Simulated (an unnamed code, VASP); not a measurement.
**Cross-check of CuPd (Skaergaardite) between VASP and the unnamed code**

One calculation is typed for both programs; each brings its own data sets. How far apart do they land? The cell is taken from a series of runs on this material, whose earlier steps may have relaxed, scaled, displaced or heated it; both programs get it as it stands.

Calculated with the unnamed code; plane waves, with VASP 6.6.1 beside it; PBEsol.

## Step 1: The structure

The structure is cubic, space group Pm-3m (No. 221). Conventional cell: a = 2.991 Å, b = 2.991 Å, c = 2.991 Å, α = 90.00°, β = 90.00°, γ = 90.00°. Nearest to Cu lie 8 Pd at 2.59 Å. Nearest to Pd lie 8 Cu at 2.59 Å. Farther neighbours are not listed.

As a file:

```xyz
2
Lattice="2.9906 0.0000 0.0000 0.0000 2.9906 0.0000 0.0000 0.0000 2.9906" Properties=species:S:1:pos:R:3 pbc="T T T"
Cu    0.0000    0.0000    0.0000
Pd    1.4953    1.4953    1.4953
```

## Step 2: VASP: zone-centre phonons, PBEsol

Second derivatives magnify differences that forces hide, and they need a tight electronic threshold.

Lines of VASP's logs that name or quote its potential files are left out.

Contents of INCAR:

```
SYSTEM = CuPd
PREC = Accurate
ENCUT = 600
EDIFF = 1E-08
NELM = 120
ISMEAR = 1
SIGMA = 0.2
LREAL = .FALSE.
ALGO = Normal
GGA = PS
NBANDS = 16
LASPH = .TRUE.
LORBIT = 11
LWAVE = .FALSE.
LCHARG = .FALSE.
ISIF = 2
IBRION = 8
GGA_COMPAT = .FALSE.
KPAR = 2
```

Contents of POSCAR:

```
CuPd
1.0
    2.9906151773      0.0000000000      0.0000000000
    0.0000000000      2.9906151773      0.0000000000
    0.0000000000      0.0000000000      2.9906151773
Cu Pd
1 1
Direct
    0.0000000000      0.0000000000      0.0000000000
    0.5000000000      0.5000000000      0.5000000000
```

Contents of KPOINTS:

```
Automatic mesh
0
Gamma
16 16 16
0 0 0
```

Potentials, in the order of the species: Cu and Pd (PBE family, release 64).

Started as:

```sh
mpirun -np 2 vasp_std
```

Numbers of over 12 decimals in the logs are rounded to 6 here.

The program printed:

```text
[banner, memory and clock lines left out]
running    2 mpi-ranks, on    1 nodes
 distrk:  each k-point on    1 cores,    2 groups
 distr:  one band on    1 cores,    1 groups

 POSCAR found type information on POSCAR CuPd
 POSCAR found :  2 types and       2 ions
|                                                                             |
|               ----> ADVICE to this user running VASP <----                  |
|                                                                             |
|     You enforced a specific xc type in the INCAR file but a different       |
|     [... a line on the potential file left out ...]
|     I HOPE YOU KNOW WHAT YOU ARE DOING!                                     |
|                                                                             |

 LDA part: xc-table for (Slater+PW92), standard interpolation
 POSCAR, INCAR and KPOINTS ok, starting setup
 FFT: planning ... GRIDC
 FFT: planning ... GRID_SOFT
 FFT: planning ... GRID
 WAVECAR not read
 entering main loop
       N       E                     dE             d eps       ncg     rms          rms(c)
DAV:   1     0.119259032471E+03    0.11926E+03   -0.11427E+04  5608   0.206E+03
DAV:   2    -0.834641674873E+01   -0.12761E+03   -0.12070E+03  5368   0.318E+02
DAV:   3    -0.120319060408E+02   -0.36855E+01   -0.36084E+01  6624   0.634E+01
DAV:   4    -0.120817393108E+02   -0.49833E-01   -0.49817E-01  6224   0.598E+00
DAV:   5    -0.120839772701E+02   -0.22380E-02   -0.22379E-02  8064   0.137E+00    0.134E+01
DAV:   6    -0.132417053391E+02   -0.11577E+01   -0.30098E+01  5320   0.193E+02    0.107E+01
DAV:   7    -0.105253377956E+02    0.27164E+01   -0.63881E+00  6592   0.993E+01    0.240E+00
DAV:   8    -0.104884735883E+02    0.36864E-01   -0.42400E-01  7024   0.135E+01    0.162E+00
DAV:   9    -0.104831169718E+02    0.53566E-02   -0.12311E-02  8184   0.265E+00    0.491E-01
DAV:  10    -0.104805107916E+02    0.26062E-02   -0.15805E-02  6008   0.599E+00    0.149E-01
DAV:  11    -0.104802992055E+02    0.21159E-03   -0.76102E-04  7952   0.903E-01    0.642E-02
DAV:  12    -0.104802499470E+02    0.49259E-04   -0.75678E-05  7640   0.392E-01    0.275E-02
DAV:  13    -0.104802413473E+02    0.85996E-05   -0.25629E-05  8008   0.199E-01    0.589E-03
DAV:  14    -0.104802411474E+02    0.19989E-06   -0.14551E-06  7856   0.207E-02    0.335E-03
DAV:  15    -0.104802409267E+02    0.22073E-06   -0.38162E-07  6240   0.282E-02    0.566E-04
DAV:  16    -0.104802409677E+02   -0.40942E-07   -0.17499E-08  3744   0.480E-03    0.270E-04
DAV:  17    -0.104802409609E+02    0.67421E-08   -0.80626E-09  3248   0.144E-03
   1 F= -.10480241E+02 E0= -.10482668E+02  d E =0.728125E-02
 Linear response reoptimize wavefunctions to high precision
DAV:   1    -0.104802409595E+02    0.13870E-08   -0.59030E-09  5560   0.199E-03
DAV:   2    -0.104802409595E+02   -0.31832E-11   -0.16802E-10  3104   0.117E-04
 Linear response DOF=           2
 Linear response progress:
  Degree of freedom:   1/  2
       N       E                     dE             d eps       ncg     rms          rms(c)
RMM:   1    -0.240038454553E+00   -0.24004E+00   -0.11013E-01 17831   0.441E+00
RMM:   2    -0.238484444304E+00    0.15540E-02   -0.80180E-03 17195   0.152E+00    0.109E-01
RMM:   3    -0.238688326224E+00   -0.20388E-03   -0.10429E-03 20574   0.314E-01    0.715E-02
RMM:   4    -0.238906301961E+00   -0.21798E-03   -0.31963E-04 20680   0.153E-01    0.154E-02
RMM:   5    -0.238834036338E+00    0.72266E-04   -0.26471E-05 20514   0.398E-02    0.575E-03
RMM:   6    -0.238844835198E+00   -0.10799E-04   -0.15076E-06 18659   0.116E-02    0.313E-03
RMM:   7    -0.238846552949E+00   -0.17178E-05   -0.19587E-07 18227   0.854E-03    0.121E-03
RMM:   8    -0.238839099035E+00    0.74539E-05   -0.17595E-07 22063   0.340E-03    0.378E-04
RMM:   9    -0.238837339730E+00    0.17593E-05   -0.55168E-08 22766   0.908E-04    0.199E-04
RMM:  10    -0.238836302740E+00    0.10370E-05   -0.59137E-09 22932   0.311E-04    0.125E-04
RMM:  11    -0.238834670737E+00    0.16320E-05   -0.35994E-09 22267   0.169E-04    0.126E-05
RMM:  12    -0.238834587670E+00    0.83067E-07    0.22235E-09 23248   0.727E-05    0.656E-06
RMM:  13    -0.238834651523E+00   -0.63853E-07    0.14999E-09 23192   0.324E-05    0.233E-06
RMM:  14    -0.238834625756E+00    0.25767E-07    0.49109E-10 23612   0.187E-05    0.157E-06
RMM:  15    -0.238834634024E+00   -0.82674E-08    0.15750E-10 22278   0.140E-05    0.379E-07
 first order change of Fermi-energy  -0.32955E-05
 force on displaced ion       1 direction 1 :  -6.453   0.000  -0.000
 Linear response progress:
  Degree of freedom:   2/  2
       N       E                     dE             d eps       ncg     rms          rms(c)
RMM:   1    -0.249539526193E+00   -0.24954E+00   -0.22605E-01 22140   0.410E+00
RMM:   2    -0.249633320799E+00   -0.93795E-04   -0.12007E-02 19374   0.148E+00    0.631E-02
RMM:   3    -0.250503361756E+00   -0.87004E-03   -0.51071E-03 22375   0.505E-01    0.525E-02
RMM:   4    -0.250631048298E+00   -0.12769E-03   -0.35597E-04 22053   0.139E-01    0.458E-02
RMM:   5    -0.251154694487E+00   -0.52365E-03   -0.47850E-04 21584   0.147E-01    0.322E-02
RMM:   6    -0.250994759090E+00    0.15994E-03   -0.35934E-05 21051   0.482E-02    0.161E-02
RMM:   7    -0.250897969027E+00    0.96790E-04   -0.15190E-05 22121   0.297E-02    0.444E-03
RMM:   8    -0.250881204184E+00    0.16765E-04   -0.18756E-06 23346   0.112E-02    0.182E-03
RMM:   9    -0.250859773367E+00    0.21431E-04   -0.11385E-06 23015   0.713E-03    0.161E-03
RMM:  10    -0.250869560341E+00   -0.97870E-05   -0.18539E-07 21786   0.298E-03    0.431E-04
RMM:  11    -0.250871409976E+00   -0.18496E-05   -0.80383E-09 23161   0.927E-04    0.204E-04
RMM:  12    -0.250872913554E+00   -0.15036E-05   -0.42914E-09 23461   0.373E-04    0.506E-05
RMM:  13    -0.250873421288E+00   -0.50773E-06    0.17301E-09 23905   0.141E-04    0.138E-05
RMM:  14    -0.250873672067E+00   -0.25078E-06   -0.24647E-09 24120   0.889E-05    0.190E-05
RMM:  15    -0.250873565198E+00    0.10687E-06   -0.56574E-10 22311   0.456E-05    0.772E-06
RMM:  16    -0.250873484661E+00    0.80538E-07   -0.78718E-10 23754   0.333E-05    0.578E-07
RMM:  17    -0.250873477346E+00    0.73149E-08   -0.77472E-10 22580   0.212E-05    0.908E-07
 first order change of Fermi-energy   0.27458E-03
 force on displaced ion       2 direction 1 :  -6.400   0.000   0.000
 Linear response finished
```

Parts of OUTCAR (step 2):

```text
ion  position               nearest neighbor table
   1  0.000  0.000  0.000-   2 2.59   2 2.59   2 2.59   2 2.59   2 2.59   2 2.59   2 2.59   2 2.59

  LATTYP: Found a simple cubic cell.
 ALAT       =     2.9906151773

 Subroutine GETGRP returns: Found 48 space group operations
 (whereof 48 operations were pure point group operations)

The static configuration has the point symmetry O_h .

 Found    165 irreducible k-points:

   k-points           NKPTS =    165   k-points in BZ     NKDIM =    165   number of bands    NBANDS=     16

   dimension x,y,z NGX =    24 NGY =   24 NGZ =   24
   dimension x,y,z NGXF=    48 NGYF=   48 NGZF=   48

   ENCUT  =  600.0 eV  44.10 Ry    6.64 a.u.   5.97  5.97  5.97*2*pi/ulx,y,z

   NELECT =      21.0000    total number of electrons

 k-points in reciprocal lattice and weights: Automatic mesh
   0.00000000  0.00000000  0.00000000       0.000
   0.06250000  0.00000000  0.00000000       0.001
   0.12500000  0.00000000  0.00000000       0.001
   0.18750000  0.00000000  0.00000000       0.001
   0.25000000  0.00000000  0.00000000       0.001
   0.31250000  0.00000000  0.00000000       0.001
   0.37500000  0.00000000  0.00000000       0.001
   0.43750000  0.00000000  0.00000000       0.001
   0.50000000  0.00000000  0.00000000       0.001
[...]
0.50000000  0.50000000  0.43750000       0.001
   0.50000000  0.50000000  0.50000000       0.000

 average (electrostatic) potential at core
       1 -62.0060       2 -71.6325

  Total       -0.8120809     -0.8120809     -0.8120809      0.0000000      0.0000000     -0.0000000
  in kB      -48.6438875    -48.6438875    -48.6438875      0.0000000      0.0000000     -0.0000000
  external PRESSURE =     -48.6438875 kB  Pullay stress =       0.0000000 kB

  energy-cutoff  :      600.00
  volume of cell :       26.75
      direct lattice vectors                 reciprocal lattice vectors
     2.990615177  0.000000000  0.000000000     0.334379364  0.000000000  0.000000000
     0.000000000  2.990615177  0.000000000     0.000000000  0.334379364  0.000000000
     0.000000000  0.000000000  2.990615177     0.000000000  0.000000000  0.334379364

 POSITION                                       TOTAL-FORCE (eV/Angst)
 -----------------------------------------------------------------------------------
      0.00000      0.00000      0.00000         0.000000      0.000000      0.000000
      1.49531      1.49531      1.49531         0.000000      0.000000      0.000000
 -----------------------------------------------------------------------------------
    total drift:                                0.000000      0.000000     -0.000000

 Eigenvectors and eigenvalues of the dynamical matrix
 ----------------------------------------------------

   1 f  =    6.286250 THz    39.497676 2PiTHz  209.686744 cm-1    25.997831 meV
             X         Y         Z           dx          dy          dz
      0.000000  0.000000  0.000000     0.000000    0.000000   -0.792487
      1.495308  1.495308  1.495308     0.000000    0.000000    0.609889

   2 f  =    6.286250 THz    39.497676 2PiTHz  209.686744 cm-1    25.997831 meV
             X         Y         Z           dx          dy          dz
      0.000000  0.000000  0.000000    -0.000000    0.792487    0.000000
      1.495308  1.495308  1.495308    -0.000000   -0.609889    0.000000

   3 f  =    6.286250 THz    39.497676 2PiTHz  209.686744 cm-1    25.997831 meV
             X         Y         Z           dx          dy          dz
      0.000000  0.000000  0.000000     0.792487    0.000000   -0.000000
      1.495308  1.495308  1.495308    -0.609889    0.000000    0.000000

   4 f/i=    0.012415 THz     0.078004 2PiTHz    0.414113 cm-1     0.051343 meV
             X         Y         Z           dx          dy          dz
      0.000000  0.000000  0.000000    -0.000000   -0.609889   -0.000000
      1.495308  1.495308  1.495308    -0.000000   -0.792487    0.000000

   5 f/i=    0.012415 THz     0.078004 2PiTHz    0.414113 cm-1     0.051343 meV
             X         Y         Z           dx          dy          dz
      0.000000  0.000000  0.000000     0.000000    0.000000   -0.609889
      1.495308  1.495308  1.495308     0.000000    0.000000   -0.792487

   6 f/i=    0.012415 THz     0.078004 2PiTHz    0.414113 cm-1     0.051343 meV
             X         Y         Z           dx          dy          dz
      0.000000  0.000000  0.000000    -0.609889   -0.000000   -0.000000
      1.495308  1.495308  1.495308    -0.792487    0.000000    0.000000

 ELASTIC MODULI CONTR FROM IONIC RELAXATION (kBar)
 Direction    XX          YY          ZZ          XY          YZ          ZX
 --------------------------------------------------------------------------------
 XX           0.0000      0.0000      0.0000      0.0000      0.0000      0.0000
 YY           0.0000      0.0000      0.0000      0.0000      0.0000      0.0000
 ZZ           0.0000      0.0000      0.0000      0.0000      0.0000      0.0000
 XY           0.0000      0.0000      0.0000      0.0000      0.0000      0.0000
 YZ           0.0000      0.0000      0.0000      0.0000      0.0000      0.0000
 ZX           0.0000      0.0000      0.0000      0.0000      0.0000      0.0000
 --------------------------------------------------------------------------------
```

This run has no spin polarisation. Its electron count is odd, so without a moment it is a metal by construction.

(Continued in part 2 of 2.)

[Lines on the potential files, build, host, timing and source positions are cut from VASP's logs without a mark.]

[Logs are printed without paths, hosts, clocks, repeated set-up lines and the standing remarks that a program may print on its own settings, such as how far it seeks lower states.]

[Hosts, paths, dates, database ids (printed as entryN), source tags and the programs' standing remarks are cut or masked in the printed files.]

[VASP runs that did not converge can be left out without a line of their own.]
